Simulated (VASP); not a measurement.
# SrEuO2 (R-3m) in VASP: single point with PBEsol+U

Aim: the single point of SrEuO2 with PBEsol+U.

Everything below comes from runs of VASP 6.6.1. Logs are shortened: lines on timing, memory, paths and dates and some standing lists are left out, and cuts for length are marked.

## (1) The cell of the first run

It takes space group R-3m (No. 166, trigonal). Conventional cell: a = 3.627 Å, b = 3.627 Å, c = 17.830 Å, α = 90.00°, β = 90.00°, γ = 120.00°. Within 3.4 Å of Eu (site symmetry -3m) lie 6 O at 2.55 Å. Within 3.4 Å of O (site symmetry 3m) lie 3 Eu at 2.55 Å and 3 Sr at 2.59 Å. Within 3.4 Å of Sr (site symmetry -3m) lie 6 O at 2.59 Å.

## (2) Single point, PBEsol+U, collinear spin, ferromagnetic start

INCAR

```
ALGO = Normal ; EDIFF = 1E-6
ENCUT = 520 ; GGA = PS
ISIF = 2 ; ISMEAR = 0
ISPIN = 2 ; LASPH = True
LCHARG = True ; LDAU = True
LDAUJ = 0 0 0 ; LDAUL = 3 -1 -1
LDAUPRINT = 1 ; LDAUTYPE = 2
LDAUU = 6 0 0 ; LELF = True
LMAXMIX = 6 ; LORBIT = 11
LREAL = False ; LVHAR = True
LWAVE = False ; MAGMOM = 7 0 0 0
NBANDS = 32 ; NELM = 150
PREC = Accurate ; SIGMA = 0.1
```

KPOINTS

```
k-points
0
Gamma
  6 6 6
```

POSCAR

```
SrEuO2
1.0
    1.8134371400      1.0469884200      5.9434288800
   -1.8134371400      1.0469884200      5.9434288800
    0.0000000000     -2.0939768400      5.9434288800
Eu O Sr
1 2 1
Direct
    0.5000000000      0.5000000000      0.5000000000
    0.7517029200      0.7517029200      0.7517029200
    0.2482970800      0.2482970800      0.2482970800
    0.0000000000      0.0000000000      0.0000000000
```

Potentials or basis: VASP PAW PBE potentials, release 64 (Eu, O, Sr_sv).

Started as:

```bash
$ cat potpaw_PBE.64/Eu/POTCAR potpaw_PBE.64/O/POTCAR potpaw_PBE.64/Sr_sv/POTCAR > POTCAR
$ mpirun -np 1 vasp_std > vasp.out
```

OUTCAR:

```text
EDIFF = 1E-6
   ENCUT = 520
   GGA = PS
   ISIF = 2
   ISMEAR = 0
   ISPIN = 2
   LASPH = True
   LORBIT = 11
   LREAL = False
   NELM = 150
   PREC = Accurate

 ion  position               nearest neighbor table
   1  0.500  0.500  0.500-   3 2.55   2 2.55   3 2.55   3 2.55   2 2.55   2 2.55   4 3.64   4 3.64
                             4 3.64   4 3.64   4 3.64   4 3.64
   2  0.752  0.752  0.752-   1 2.55   1 2.55   1 2.55   4 2.59   4 2.59   4 2.59
   3  0.248  0.248  0.248-   1 2.55   1 2.55   1 2.55   4 2.59   4 2.59   4 2.59
   4  0.000  0.000  0.000-   2 2.59   3 2.59   2 2.59   2 2.59   3 2.59   3 2.59   1 3.64   1 3.64
                             1 3.64   1 3.64   1 3.64   1 3.64

  LATTYP: Found a trigonal (rhomboedric) cell.
 ALAT       =     6.3015145691
 COS(alpha) =     0.8343676675

  Lattice vectors:

 A1 = (   1.8134371400,   1.0469884200,   5.9434288800)
 A2 = (  -1.8134371400,   1.0469884200,   5.9434288800)
 A3 = (   0.0000000000,  -2.0939768400,   5.9434288800)

Analysis of symmetry for initial positions (statically):
=====================================================================
 Subroutine PRICEL returns:
 Original cell was already a primitive cell.

 Routine SETGRP: Setting up the symmetry group for a
 trigonal (rhombohedral) supercell.

 Subroutine GETGRP returns: Found 12 space group operations
 (whereof 12 operations were pure point group operations)
 out of a pool of 12 trial point group operations.

The static configuration has the point symmetry D_3d.

Analysis of symmetry for dynamics (positions and initial velocities):
=====================================================================
 Subroutine PRICEL returns:
 Original cell was already a primitive cell.

 Routine SETGRP: Setting up the symmetry group for a
 trigonal (rhombohedral) supercell.

 Subroutine GETGRP returns: Found 12 space group operations
 (whereof 12 operations were pure point group operations)
 out of a pool of 12 trial point group operations.

The dynamic configuration has the point symmetry D_3d.

Analysis of structural, dynamic, and magnetic symmetry:
=====================================================================
 Subroutine PRICEL returns:
 Original cell was already a primitive cell.

 Routine SETGRP: Setting up the symmetry group for a
 trigonal (rhombohedral) supercell.

 Subroutine GETGRP returns: Found 12 space group operations
 (whereof 12 operations were pure point group operations)
 out of a pool of 12 trial point group operations.

The overall configuration has the point symmetry D_3d.

 Subroutine INISYM returns: Found 12 space group operations
 (whereof 12 operations are pure point group operations),
 and found     1 'primitive' translations

----------------------------------------------------------------------------------------

                                     Primitive cell

  volume of cell :      67.7069

  direct lattice vectors                    reciprocal lattice vectors
[... 139 lines left out ...]
  0.9683  0.0000 -0.0000 -0.0069  0.0000  0.0000  0.0000
  0.0000  0.9739  0.0000  0.0000 -0.0013 -0.0000  0.0000
 -0.0000  0.0000  0.9745  0.0000  0.0000 -0.0013  0.0000
 -0.0069  0.0000  0.0000  0.9663  0.0000 -0.0000 -0.0000
  0.0000 -0.0013  0.0000  0.0000  0.9745  0.0000 -0.0000
  0.0000 -0.0000 -0.0013 -0.0000  0.0000  0.9739  0.0000
  0.0000  0.0000  0.0000 -0.0000 -0.0000  0.0000  0.9743

spin component  2

  0.0029  0.0000 -0.0000 -0.0025 -0.0000  0.0000  0.0000
  0.0000  0.0044 -0.0000 -0.0000  0.0012 -0.0000 -0.0000
 -0.0000 -0.0000  0.0020  0.0000 -0.0000  0.0012  0.0000
 -0.0025 -0.0000  0.0000  0.0023  0.0000 -0.0000  0.0000
 -0.0000  0.0012 -0.0000  0.0000  0.0020  0.0000 -0.0000
  0.0000 -0.0000  0.0012 -0.0000  0.0000  0.0044  0.0000
  0.0000 -0.0000  0.0000  0.0000 -0.0000  0.0000  0.0015

 occupancies and eigenvectors

  o =  0.0001  v =  0.0000  0.0000  0.0000  0.0000  0.0000  0.0000  0.0000 -0.6635  0.0000 -0.0000 -0.7481 -0.0000 -0.0000 -0.0000      0.0000  0.0000  0.0000  0.0000  0.0000  0.0000  0.0000  0.0000  0.0000  0.0000  0.0000  0.0000  0.0000  0.0000
  o =  0.0015  v =  0.0000  0.0000  0.0000  0.0000  0.0000  0.0000  0.0000 -0.0000 -0.0000 -0.0000  0.0000  0.0000  0.0000  1.0000      0.0000  0.0000  0.0000  0.0000  0.0000  0.0000  0.0000  0.0000  0.0000  0.0000  0.0000  0.0000  0.0000  0.0000
  o =  0.0015  v =  0.0000  0.0000  0.0000  0.0000  0.0000  0.0000  0.0000  0.0000  0.0000  0.9195 -0.0000 -0.0000 -0.3931  0.0000      0.0000  0.0000  0.0000  0.0000  0.0000  0.0000  0.0000  0.0000  0.0000  0.0000  0.0000  0.0000  0.0000  0.0000
  o =  0.0015  v =  0.0000  0.0000  0.0000  0.0000  0.0000  0.0000  0.0000 -0.0000  0.3931 -0.0000  0.0000 -0.9195  0.0000  0.0000      0.0000  0.0000  0.0000  0.0000  0.0000  0.0000  0.0000  0.0000  0.0000  0.0000  0.0000  0.0000  0.0000  0.0000
  o =  0.0049  v =  0.0000  0.0000  0.0000  0.0000  0.0000  0.0000  0.0000  0.0000 -0.0000 -0.3931 -0.0000 -0.0000 -0.9195  0.0000      0.0000  0.0000  0.0000  0.0000  0.0000  0.0000  0.0000  0.0000  0.0000  0.0000  0.0000  0.0000  0.0000  0.0000
  o =  0.0049  v =  0.0000  0.0000  0.0000  0.0000  0.0000  0.0000  0.0000  0.0000  0.9195 -0.0000 -0.0000  0.3931 -0.0000 -0.0000      0.0000  0.0000  0.0000  0.0000  0.0000  0.0000  0.0000  0.0000  0.0000  0.0000  0.0000  0.0000  0.0000  0.0000
  o =  0.0051  v =  0.0000  0.0000  0.0000  0.0000  0.0000  0.0000  0.0000 -0.7481 -0.0000 -0.0000  0.6635 -0.0000 -0.0000 -0.0000      0.0000  0.0000  0.0000  0.0000  0.0000  0.0000  0.0000  0.0000  0.0000  0.0000  0.0000  0.0000  0.0000  0.0000
  o =  0.9604  v =  0.6540  0.0000  0.0000  0.7565  0.0000  0.0000  0.0000  0.0000  0.0000  0.0000  0.0000  0.0000  0.0000  0.0000      0.0000  0.0000  0.0000  0.0000  0.0000  0.0000  0.0000  0.0000  0.0000  0.0000  0.0000  0.0000  0.0000  0.0000
  o =  0.9729  v =  0.0000  0.0000 -0.6172 -0.0000  0.0000 -0.7868  0.0000  0.0000  0.0000  0.0000  0.0000  0.0000  0.0000  0.0000      0.0000  0.0000  0.0000  0.0000  0.0000  0.0000  0.0000  0.0000  0.0000  0.0000  0.0000  0.0000  0.0000  0.0000
  o =  0.9729  v =  0.0000 -0.7868 -0.0000 -0.0000 -0.6172 -0.0000 -0.0000  0.0000  0.0000  0.0000  0.0000  0.0000  0.0000  0.0000      0.0000  0.0000  0.0000  0.0000  0.0000  0.0000  0.0000  0.0000  0.0000  0.0000  0.0000  0.0000  0.0000  0.0000
  o =  0.9743  v =  0.7565  0.0000  0.0000 -0.6540  0.0000 -0.0000  0.0000  0.0000  0.0000  0.0000  0.0000  0.0000  0.0000  0.0000      0.0000  0.0000  0.0000  0.0000  0.0000  0.0000  0.0000  0.0000  0.0000  0.0000  0.0000  0.0000  0.0000  0.0000
  o =  0.9743  v = -0.0000 -0.0000  0.0000 -0.0000  0.0000  0.0000  1.0000  0.0000  0.0000  0.0000  0.0000  0.0000  0.0000  0.0000      0.0000  0.0000  0.0000  0.0000  0.0000  0.0000  0.0000  0.0000  0.0000  0.0000  0.0000  0.0000  0.0000  0.0000
  o =  0.9755  v =  0.0000  0.0000 -0.7868 -0.0000 -0.0000  0.6172  0.0000  0.0000  0.0000  0.0000  0.0000  0.0000  0.0000  0.0000      0.0000  0.0000  0.0000  0.0000  0.0000  0.0000  0.0000  0.0000  0.0000  0.0000  0.0000  0.0000  0.0000  0.0000
  o =  0.9755  v =  0.0000  0.6172  0.0000 -0.0000 -0.7868 -0.0000  0.0000  0.0000  0.0000  0.0000  0.0000  0.0000  0.0000  0.0000      0.0000  0.0000  0.0000  0.0000  0.0000  0.0000  0.0000  0.0000  0.0000  0.0000  0.0000  0.0000  0.0000  0.0000

 number of electron      39.0000002 magnetization       6.9999997

 Free energy of the ion-electron system (eV)
  ---------------------------------------------------
  ext. energy  EPLUGINS =         0.00000000
  ---------------------------------------------------
  free energy    TOTEN  =       -34.36583450 eV

  energy without entropy =      -34.36576118  energy(sigma->0) =      -34.36579784

 E-fermi :   3.8432     XC(G=0): -10.6710

 val. band max:        3.6710205040   @ k =   0.0000   0.0000   0.0000
 cond. band min:       4.0006932013   @ k =   0.5000   0.5000   0.0000
 fundamental gap:      0.3296726973
 Fermi energy:         3.8432111924

 spin component 1

 k-point     1 :       0.0000    0.0000    0.0000
  band No.  band energies     occupation
      1     -35.7424      1.00000
      2     -30.9410      1.00000
      3     -15.9941      1.00000
      4     -14.4022      1.00000
      5     -14.4022      1.00000
      6     -13.7751      1.00000
[... 1625 lines left out ...]
     30      13.7100      0.00000
     31      13.7605      0.00000

 [... further k-points ...]

 [bands above 31 left out]

------------------------ aborting loop because EDIFF is reached ----------------------------------------

  FORCE on cell =-STRESS in cart. coord.  units (eV):
  Direction    XX          YY          ZZ          XY          YZ          ZX
  --------------------------------------------------------------------------------------
  -------------------------------------------------------------------------------------
  Total       -0.5439437     -0.5439437     -0.6633178      0.0000000     -0.0000000      0.0000000
  in kB      -12.8715780    -12.8715780    -15.6963810      0.0000000     -0.0000000      0.0000000
  external PRESSURE =     -13.8131790 kB  Pullay stress =       0.0000000 kB

 VOLUME and BASIS-vectors are now :
 -----------------------------------------------------------------------------
  energy-cutoff  :      520.00
  volume of cell :       67.71
      direct lattice vectors                 reciprocal lattice vectors
     1.813437140  1.046988420  5.943428880     0.275719510  0.159186734  0.056084348
    -1.813437140  1.046988420  5.943428880    -0.275719510  0.159186734  0.056084348
     0.000000000 -2.093976840  5.943428880     0.000000000 -0.318373467  0.056084348

 POSITION                                       TOTAL-FORCE (eV/Angst)
 -----------------------------------------------------------------------------------
      0.00000      0.00000      8.91514        -0.000000      0.000000     -0.000000
      0.00000      0.00000     13.40308         0.000000     -0.000000     -0.186286
      0.00000      0.00000      4.42721         0.000000     -0.000000      0.186286
      0.00000      0.00000      0.00000         0.000000      0.000000     -0.000000
 -----------------------------------------------------------------------------------
    total drift:                                0.000000      0.000000      0.000000

  FREE ENERGIE OF THE ION-ELECTRON SYSTEM (eV)
  ---------------------------------------------------
  free  energy   TOTEN  =       -34.3658344970 eV

  energy  without entropy=      -34.3657611783  energy(sigma->0) =      -34.36579784

 total charge

# of ion       s       p       d       f       tot
--------------------------------------------------
    1        2.030   5.774   0.307   6.816  14.927
    2        1.549   3.394   0.000   0.000   4.943
    3        1.549   3.394   0.000   0.000   4.943
    4        2.015   5.778   0.262   0.000   8.055
--------------------------------------------------
tot          7.143  18.341   0.569   6.816  32.869

 magnetization (x)

# of ion       s       p       d       f       tot
--------------------------------------------------
    1       -0.011  -0.101   0.056   6.779   6.723
    2       -0.003  -0.047   0.000   0.000  -0.049
    3       -0.003  -0.047   0.000   0.000  -0.049
    4        0.000   0.001   0.014   0.000   0.015
--------------------------------------------------
tot         -0.017  -0.193   0.070   6.779   6.640
```

Run time: 7.3 min. Hardware: 1 thread of Intel Xeon Platinum 8488C (Sapphire Rapids), shared host; peak memory 0.49 GiB.

Results:

```yaml
Free_energy: -34.3658 eV
Pressure: -1.4 GPa
Largest_force: 0.186 eV/Å
Band_gap_on_the_k_mesh: 0.33 eV (least direct gap 0.42 eV)
Net_moment: 7.00 μB per cell
Site_moments: Eu +6.72; O -0.05; Sr +0.01 μB
Valence_electrons_inside_the_program's_atomic_spheres: Eu 14.93; O 4.94; Sr 8.05
```

Forces on the atoms (eV/Å):
```
Eu   0.000  0.000  0.000
O    0.000  0.000 -0.186
O    0.000  0.000  0.186
Sr   0.000  0.000  0.000
```

Levels at points of the mesh, in eV from the valence-band top:
Spin up:
```
           k point  band 19  band 20  band 21  band 22  band 23  band 24  band 25  band 26  band 27  band 28
(0.00, 0.00, 0.00)    -0.38    -0.24    -0.04     0.00     0.00     1.15     3.29     3.34     3.34     3.85
(0.50, 0.00, 0.00)    -0.43    -0.37    -0.35    -0.22    -0.13     1.97     2.53     4.73     5.19     6.31
(0.50, 0.50, 0.00)    -0.36    -0.34    -0.30    -0.15    -0.09     0.33     3.82     5.06     5.92     6.09
(0.50, 0.50, 0.50)    -0.40    -0.24    -0.15    -0.09    -0.09     3.06     3.34     3.40     3.77     4.25
```
Spin down:
```csv
k point,band 12,band 13,band 14,band 15,band 16,band 17,band 18,band 19,band 20,band 21
"(0.00, 0.00, 0.00)",-3.64,-3.64,-2.49,-2.47,-2.47,1.55,3.73,3.85,3.85,4.24
"(0.50, 0.00, 0.00)",-3.54,-3.25,-3.15,-3.09,-3.00,2.43,2.68,5.26,5.31,6.72
"(0.50, 0.50, 0.00)",-3.65,-3.64,-2.71,-2.50,-2.49,0.77,4.14,5.48,6.13,6.61
"(0.50, 0.50, 0.50)",-3.76,-3.17,-3.17,-3.05,-3.05,3.27,3.77,3.87,4.00,4.83
```

Eigenvalues of the final occupation matrices:
```
    site  spin  trace                         eigenvalues
site 1 f     1   6.81  0.96 0.97 0.97 0.97 0.97 0.98 0.98
site 1 f     2   0.02  0.00 0.00 0.00 0.00 0.00 0.00 0.01
```

Caveat: semilocal functionals underestimate gaps, and a narrow one can read as zero; the PAW data sets were made with another functional, which shifts forces and pressure a little; spin-orbit coupling is left out, which moves the levels of the heavy elements; a cell with one magnetic atom can't hold antiferromagnetic order, which such compounds often take. The state reached can hang on the start; a lower one may exist.
